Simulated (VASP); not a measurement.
# ZrMoC2 (R-3m) in VASP: single point with r2SCAN

Aim: the single point of ZrMoC2 with r2SCAN.

Everything below comes from runs of VASP 6.6.1. Logs are shortened: lines on timing, memory, paths and dates and some standing lists are left out, and cuts for length are marked.

**1. The cell of the first run**

It takes space group R-3m (No. 166, trigonal). The conventional cell has a = 3.189 Å, b = 3.189 Å, c = 15.678 Å, α = 90.00°, β = 90.00°, γ = 120.00°. Zr (site symmetry -3m) has 6 C at 2.30 Å within 3.0 Å. Mo (site symmetry -3m) has 6 C at 2.21 Å within 2.9 Å. C (site symmetry 3m) has 3 Mo at 2.21 Å and 3 Zr at 2.30 Å within 2.9 Å.

**2. Single point, r2SCAN**

The input, POSCAR:

```
ZrMoC2
1.0
    1.5946050586      0.9206456598      5.2260375471
   -1.5946050586      0.9206456598      5.2260375471
    0.0000000000     -1.8412913197      5.2260375471
Zr Mo C
1 1 2
Direct
    0.5000000000      0.5000000000      0.5000000000
    0.0000000000      0.0000000000      0.0000000000
    0.2551053295      0.2551053295      0.2551053295
    0.7448946705      0.7448946705      0.7448946705
```

The input, INCAR.step1:

```
ALGO     = Normal         # electronic algorithm
EDIFF    = 1E-4           # SCF threshold, eV
ENCUT    = 520            # plane-wave cutoff, eV
GGA      = PE             # functional
ISMEAR   = 0              # smearing method
LASPH    = True           # aspherical terms in the spheres
LCHARG   = False          # write CHGCAR
LREAL    = False          # projectors in reciprocal space
LWAVE    = True           # write WAVECAR
NBANDS   = 25             # bands
NELM     = 60             # most SCF steps
PREC     = Accurate       # precision mode
SIGMA    = 0.1            # smearing width, eV
```

The input, INCAR.step2:

```
ALGO     = Normal         # electronic algorithm
EDIFF    = 1E-6           # SCF threshold, eV
ENCUT    = 520            # plane-wave cutoff, eV
ISIF     = 2              # what is computed and relaxed
ISMEAR   = 0              # smearing method
ISTART   = 1            
LASPH    = True           # aspherical terms in the spheres
LCHARG   = True           # write CHGCAR
LELF     = True           # ELF
LMIXTAU  = True         
LREAL    = False          # projectors in reciprocal space
LVHAR    = True         
LWAVE    = False          # write WAVECAR
METAGGA  = R2SCAN         # meta-GGA
NBANDS   = 25             # bands
NELM     = 60             # most SCF steps
PREC     = Accurate       # precision mode
SIGMA    = 0.1            # smearing width, eV
```

The input, KPOINTS:

```
k-points
0
Gamma
  15 15 15
```

Potentials or basis: VASP PAW PBE potentials, release 64 (Zr_sv, Mo_sv, C).

Started as:

```bash
> cat potpaw_PBE.64/Zr_sv/POTCAR potpaw_PBE.64/Mo_sv/POTCAR potpaw_PBE.64/C/POTCAR > POTCAR
> cp INCAR.step1 INCAR
> mpirun -np 1 vasp_std > vasp.out
> cp INCAR.step2 INCAR
> mpirun -np 1 vasp_std > vasp.out
```

OUTCAR:

```text
EDIFF = 1E-6
   ENCUT = 520
   ISIF = 2
   ISMEAR = 0
   ISTART = 1
   LASPH = True
   LREAL = False
   METAGGA = R2SCAN
   NELM = 60
   PREC = Accurate

 ion  position               nearest neighbor table
   1  0.500  0.500  0.500-   3 2.30   3 2.30   4 2.30   4 2.30   3 2.30   4 2.30   2 3.20   2 3.20
                             2 3.20   2 3.20   2 3.20   2 3.20
   2  0.000  0.000  0.000-   4 2.21   4 2.21   3 2.21   3 2.21   4 2.21   3 2.21   1 3.20   1 3.20
                             1 3.20   1 3.20   1 3.20   1 3.20
   3  0.255  0.255  0.255-   2 2.21   2 2.21   2 2.21   1 2.30   1 2.30   1 2.30
   4  0.745  0.745  0.745-   2 2.21   2 2.21   2 2.21   1 2.30   1 2.30   1 2.30

  LATTYP: Found a trigonal (rhomboedric) cell.
 ALAT       =     5.5409225015
 COS(alpha) =     0.8343573695

  Lattice vectors:

 A1 = (   1.5946050586,   0.9206456598,   5.2260375471)
 A2 = (  -1.5946050586,   0.9206456598,   5.2260375471)
 A3 = (   0.0000000000,  -1.8412913197,   5.2260375471)

Analysis of symmetry for initial positions (statically):
=====================================================================
 Subroutine PRICEL returns:
 Original cell was already a primitive cell.

 Routine SETGRP: Setting up the symmetry group for a
 trigonal (rhombohedral) supercell.

 Subroutine GETGRP returns: Found 12 space group operations
 (whereof 12 operations were pure point group operations)
 out of a pool of 12 trial point group operations.

The static configuration has the point symmetry D_3d.

Analysis of symmetry for dynamics (positions and initial velocities):
=====================================================================
 Subroutine PRICEL returns:
 Original cell was already a primitive cell.

 Routine SETGRP: Setting up the symmetry group for a
 trigonal (rhombohedral) supercell.

 Subroutine GETGRP returns: Found 12 space group operations
 (whereof 12 operations were pure point group operations)
 out of a pool of 12 trial point group operations.

The dynamic configuration has the point symmetry D_3d.

 Subroutine INISYM returns: Found 12 space group operations
 (whereof 12 operations are pure point group operations),
 and found     1 'primitive' translations

----------------------------------------------------------------------------------------

                                     Primitive cell

  volume of cell :      46.0330

  direct lattice vectors                    reciprocal lattice vectors
     1.594605059  0.920645660  5.226037547     0.313557264  0.181032371  0.063783188
    -1.594605059  0.920645660  5.226037547    -0.313557264  0.181032371  0.063783188
     0.000000000 -1.841291320  5.226037547     0.000000000 -0.362064742  0.063783188

  length of vectors
     5.540922501  5.540922501  5.540922502     0.367640004  0.367640004  0.367640004

  position of ions in fractional coordinates (direct lattice)
     0.500000000  0.500000000  0.500000000
     0.000000000  0.000000000  0.000000000
     0.255105329  0.255105329  0.255105329
     0.744894671  0.744894671  0.744894671

  ion indices of the primitive-cell ions
   primitive index   ion index
                 1           1
                 2           2
                 3           3
                 4           4

----------------------------------------------------------------------------------------

 KPOINTS: k-points

Automatic generation of k-mesh.
 Grid dimensions read from file:
 generate k-points for:   15   15   15

 Generating k-lattice:

  Cartesian coordinates                     Fractional coordinates (reciprocal lattice)
     0.020903818  0.012068825  0.004252213     0.066666667  0.000000000 -0.000000000
    -0.020903818  0.012068825  0.004252213     0.000000000  0.066666667 -0.000000000
     0.000000000 -0.024137649  0.004252213    -0.000000000 -0.000000000  0.066666667

  Length of vectors
     0.024509334  0.024509334  0.024509334

  Shift w.r.t. Gamma in fractional coordinates (k-lattice)
     0.000000000  0.000000000  0.000000000

 Subroutine IBZKPT returns following result:
 ===========================================

 Found    344 irreducible k-points:

 Following reciprocal coordinates:
            Coordinates               Weight
  0.000000  0.000000  0.000000      1.000000
  0.066667 -0.000000  0.000000      6.000000
  0.133333 -0.000000  0.000000      6.000000
  0.200000  0.000000  0.000000      6.000000
  0.266667 -0.000000  0.000000      6.000000
  0.333333 -0.000000 -0.000000      6.000000
[... 16 lines left out ...]
  0.133333  0.133333  0.000000      6.000000
  0.200000  0.133333 -0.000000     12.000000
 [... further k-points ...]
   k-points           NKPTS =    344   k-points in BZ     NKDIM =    344   number of bands    NBANDS=     25
   number of dos      NEDOS =    301   number of ions     NIONS =      4
   total plane-waves  NPLWV =  74088
   dimension x,y,z NGX =    42 NGY =   42 NGZ =   42
   dimension x,y,z NGXF=    84 NGYF=   84 NGZF=   84
   ions per type =               1   1   2
   NGX,Y,Z   is equivalent  to a cutoff of  12.60, 12.60, 12.60 a.u.
   NGXF,Y,Z  is equivalent  to a cutoff of  25.20, 25.20, 25.20 a.u.
 SYSTEM =  unknown system
   PREC   = accura    normal or accurate (medium, high low for compatibility)
   ISTART =      1    job   : 0-new  1-cont  2-samecut
   ICHARG =      0    charge: 1-file 2-atom 10-const
   ISPIN  =      1    spin polarized calculation?
   LNONCOLLINEAR =      F non collinear calculations
   LSORBIT =      F    spin-orbit coupling
   LASPH  =      T    aspherical Exc in radial PAW
   ENCUT  =  520.0 eV  38.22 Ry    6.18 a.u.  10.30 10.30 10.30*2*pi/ulx,y,z
   NELM   =     60;   NELMIN=  2; NELMDL=  0     # of ELM steps
   EDIFF  = 0.1E-05   stopping-criterion for ELM
   LREAL  =      F    real-space projection
   EDIFFG = 0.1E-04   stopping-criterion for IOM
   NSW    =      0    number of steps for IOM
   IBRION =     -1    ionic relax: 0-MD 1-quasi-New 2-CG
   NFREE  =      0    steps in history (QN), initial steepest desc. (CG)
   ISIF   =      2    stress and relaxation
   ISYM   =      2    0-nonsym 1-usesym 2-fastsym
   POTIM  = 0.5000    time-step for ionic-motion
   TEBEG  =    0.0;   TEEND  =   0.0 temperature during run
   PSTRESS=    0.0 pullay stress
   NELECT =      34.0000    total number of electrons
   NUPDOWN=      -1.0000    fix difference up-down
   EMIN   =  10.00;   EMAX   =-10.00  energy-range for DOS
   EFERMI =   0.00;   METHOD = LEGACY
   ISMEAR =     0;   SIGMA  =   0.10  broadening in eV -4-tet -1-fermi 0-gaus
   EFERMI_NEDOS =   21; number of points for ismear=-14 and -15
   IALGO  =     38    algorithm
   IMIX   =      4    mixing-type and parameters
     AMIX     =   0.40;   BMIX     =  1.00
     AMIX_MAG =   1.60;   BMIX_MAG =  1.00
  volume/ion in A,a.u.               =      11.51        77.66
  Fermi-wavevector in a.u.,A,eV,Ry     =   1.479828  2.796470 29.795287  2.189892
  Thomas-Fermi vector in A             =   2.593938
   LORBIT       =      0    0 simple, 1 ext, 2 COOP (PROOUT), +10 PAW based schemes
   METAGGA = R2SCAN    functional components
   LHFCALC =     F    Hartree Fock is set to
   AEXX    =    0.0000 exact exchange contribution
   IVDW    =     0    specifies the selected vdW correction
   LEPSILON=     F    determine dielectric tensor
   LRPA    =     F    only Hartree local field effects (RPA)
 non-spin polarized calculation
 Gauss-broadening in eV      SIGMA  =   0.10
  energy-cutoff  :      520.00
  volume of cell :       46.03
 maximum number of plane-waves:      1257
 NGX is ok and might be reduce to    42
   NGX = 21   NGY = 21   NGZ = 21

 number of electron      34.0000001 magnetization

 Free energy of the ion-electron system (eV)
  ---------------------------------------------------
  ext. energy  EPLUGINS =         0.00000000
  ---------------------------------------------------
  free energy    TOTEN  =       -70.68860815 eV

  energy without entropy =      -70.68207696  energy(sigma->0) =      -70.68534255

 E-fermi :  11.6910     XC(G=0): -13.8079

 val. band max:       11.6881300434   @ k =  -0.4667   0.2667  -0.0000
 cond. band min:      11.6931968738   @ k =  -0.3333   0.4667   0.3333
 fundamental gap:      0.0050668304
 Fermi energy:        11.6910407039

 k-point     1 :       0.0000    0.0000    0.0000
  band No.  band energies     occupation
      1     -52.2047      2.00000
      2     -38.9034      2.00000
      3     -25.5323      2.00000
      4     -25.4244      2.00000
      5     -25.4244      2.00000
      6     -16.4968      2.00000
[... 17 lines left out ...]
     24      15.6530      0.00000
     25      18.0849      0.00000

 k-point     2 :       0.0667   -0.0000    0.0000
  band No.  band energies     occupation
      1     -52.2029      2.00000
      2     -38.8984      2.00000
      3     -25.5287      2.00000
      4     -25.4420      2.00000
      5     -25.4284      2.00000
      6     -16.4890      2.00000
[... 17 lines left out ...]
     24      15.5611      0.00000
     25      18.4491      0.00000

 k-point     3 :       0.1333   -0.0000    0.0000
  band No.  band energies     occupation
      1     -52.1980      2.00000
      2     -38.8843      2.00000
      3     -25.5187      2.00000
      4     -25.4912      2.00000
      5     -25.4397      2.00000
      6     -16.4668      2.00000
[... 17 lines left out ...]
     24      15.4402      0.00000
     25      19.0350      0.00000

 k-point     4 :       0.2000    0.0000    0.0000
  band No.  band energies     occupation
      1     -52.1906      2.00000
      2     -38.8634      2.00000
      3     -25.5635      2.00000
      4     -25.5035      2.00000
      5     -25.4564      2.00000
      6     -16.4341      2.00000
[... 17 lines left out ...]
     24      16.4160      0.00000
     25      18.7184      0.00000
[... 477 lines left out ...]
 k-point    22 :      -0.0667    0.0667    0.0000
  band No.  band energies     occupation
      1     -52.1996      2.00000
      2     -38.8889      2.00000
      3     -25.5220      2.00000
      4     -25.4748      2.00000
      5     -25.4367      2.00000
      6     -16.4734      2.00000
[... 17 lines left out ...]
     24      15.5151      0.00000
     25      18.9080      0.00000

 k-point    23 :       0.1333    0.1333    0.0000
  band No.  band energies     occupation
      1     -52.1980      2.00000
      2     -38.8843      2.00000
      3     -25.5181      2.00000
      4     -25.4913      2.00000
      5     -25.4398      2.00000
      6     -16.4686      2.00000
[... 17 lines left out ...]
     24      15.5797      0.00000
     25      19.1216      0.00000

 k-point    24 :       0.2000    0.1333   -0.0000
  band No.  band energies     occupation
      1     -52.1934      2.00000
      2     -38.8714      2.00000
      3     -25.5341      2.00000
      4     -25.5089      2.00000
      5     -25.4522      2.00000
      6     -16.4484      2.00000
[... 17 lines left out ...]
     24      16.2665      0.00000
     25      18.9097      0.00000

 [... further k-points ...]

------------------------ aborting loop because EDIFF is reached ----------------------------------------

  FORCE on cell =-STRESS in cart. coord.  units (eV):
  Direction    XX          YY          ZZ          XY          YZ          ZX
  --------------------------------------------------------------------------------------
  -------------------------------------------------------------------------------------
  Total        0.1736242      0.1736242      0.1658880      0.0000000     -0.0000000      0.0000000
  in kB        6.0429825      6.0429825      5.7737265      0.0000000     -0.0000000      0.0000000
  external PRESSURE =       5.9532305 kB  Pullay stress =       0.0000000 kB

 VOLUME and BASIS-vectors are now :
 -----------------------------------------------------------------------------
  energy-cutoff  :      520.00
  volume of cell :       46.03
      direct lattice vectors                 reciprocal lattice vectors
     1.594605059  0.920645660  5.226037547     0.313557264  0.181032371  0.063783188
    -1.594605059  0.920645660  5.226037547    -0.313557264  0.181032371  0.063783188
     0.000000000 -1.841291320  5.226037547     0.000000000 -0.362064742  0.063783188

 POSITION                                       TOTAL-FORCE (eV/Angst)
 -----------------------------------------------------------------------------------
      0.00000     -0.00000      7.83906        -0.000000      0.000000      0.000000
      0.00000      0.00000      0.00000         0.000000      0.000000     -0.000000
      0.00000     -0.00000      3.99957         0.000000      0.000000     -0.014727
      0.00000     -0.00000     11.67854         0.000000     -0.000000      0.014727
 -----------------------------------------------------------------------------------
    total drift:                                0.000000      0.000000     -0.000000

  FREE ENERGIE OF THE ION-ELECTRON SYSTEM (eV)
  ---------------------------------------------------
  free  energy   TOTEN  =       -70.6886081495 eV

  energy  without entropy=      -70.6820769601  energy(sigma->0) =      -70.68534255
```

Wall time 48 min (1 thread of Intel Xeon Platinum 8259CL at 2.50GHz (Skylake/Cascade Lake), shared host); peak memory 0.59 GiB.

What came out:

```
Free energy            : -70.6886 eV
Pressure               : 0.6 GPa
Largest force          : 0.015 eV/Å
Band gap on the k mesh : zero (bands 17 and 18 overlap by 1.54 eV)
```

Forces on the atoms (eV/Å):
```
Zr   0.000  0.000  0.000
Mo   0.000  0.000  0.000
C    0.000  0.000 -0.015
C    0.000  0.000  0.015
```

Caveat: the PAW data sets were made with another functional, which shifts forces and pressure a little.
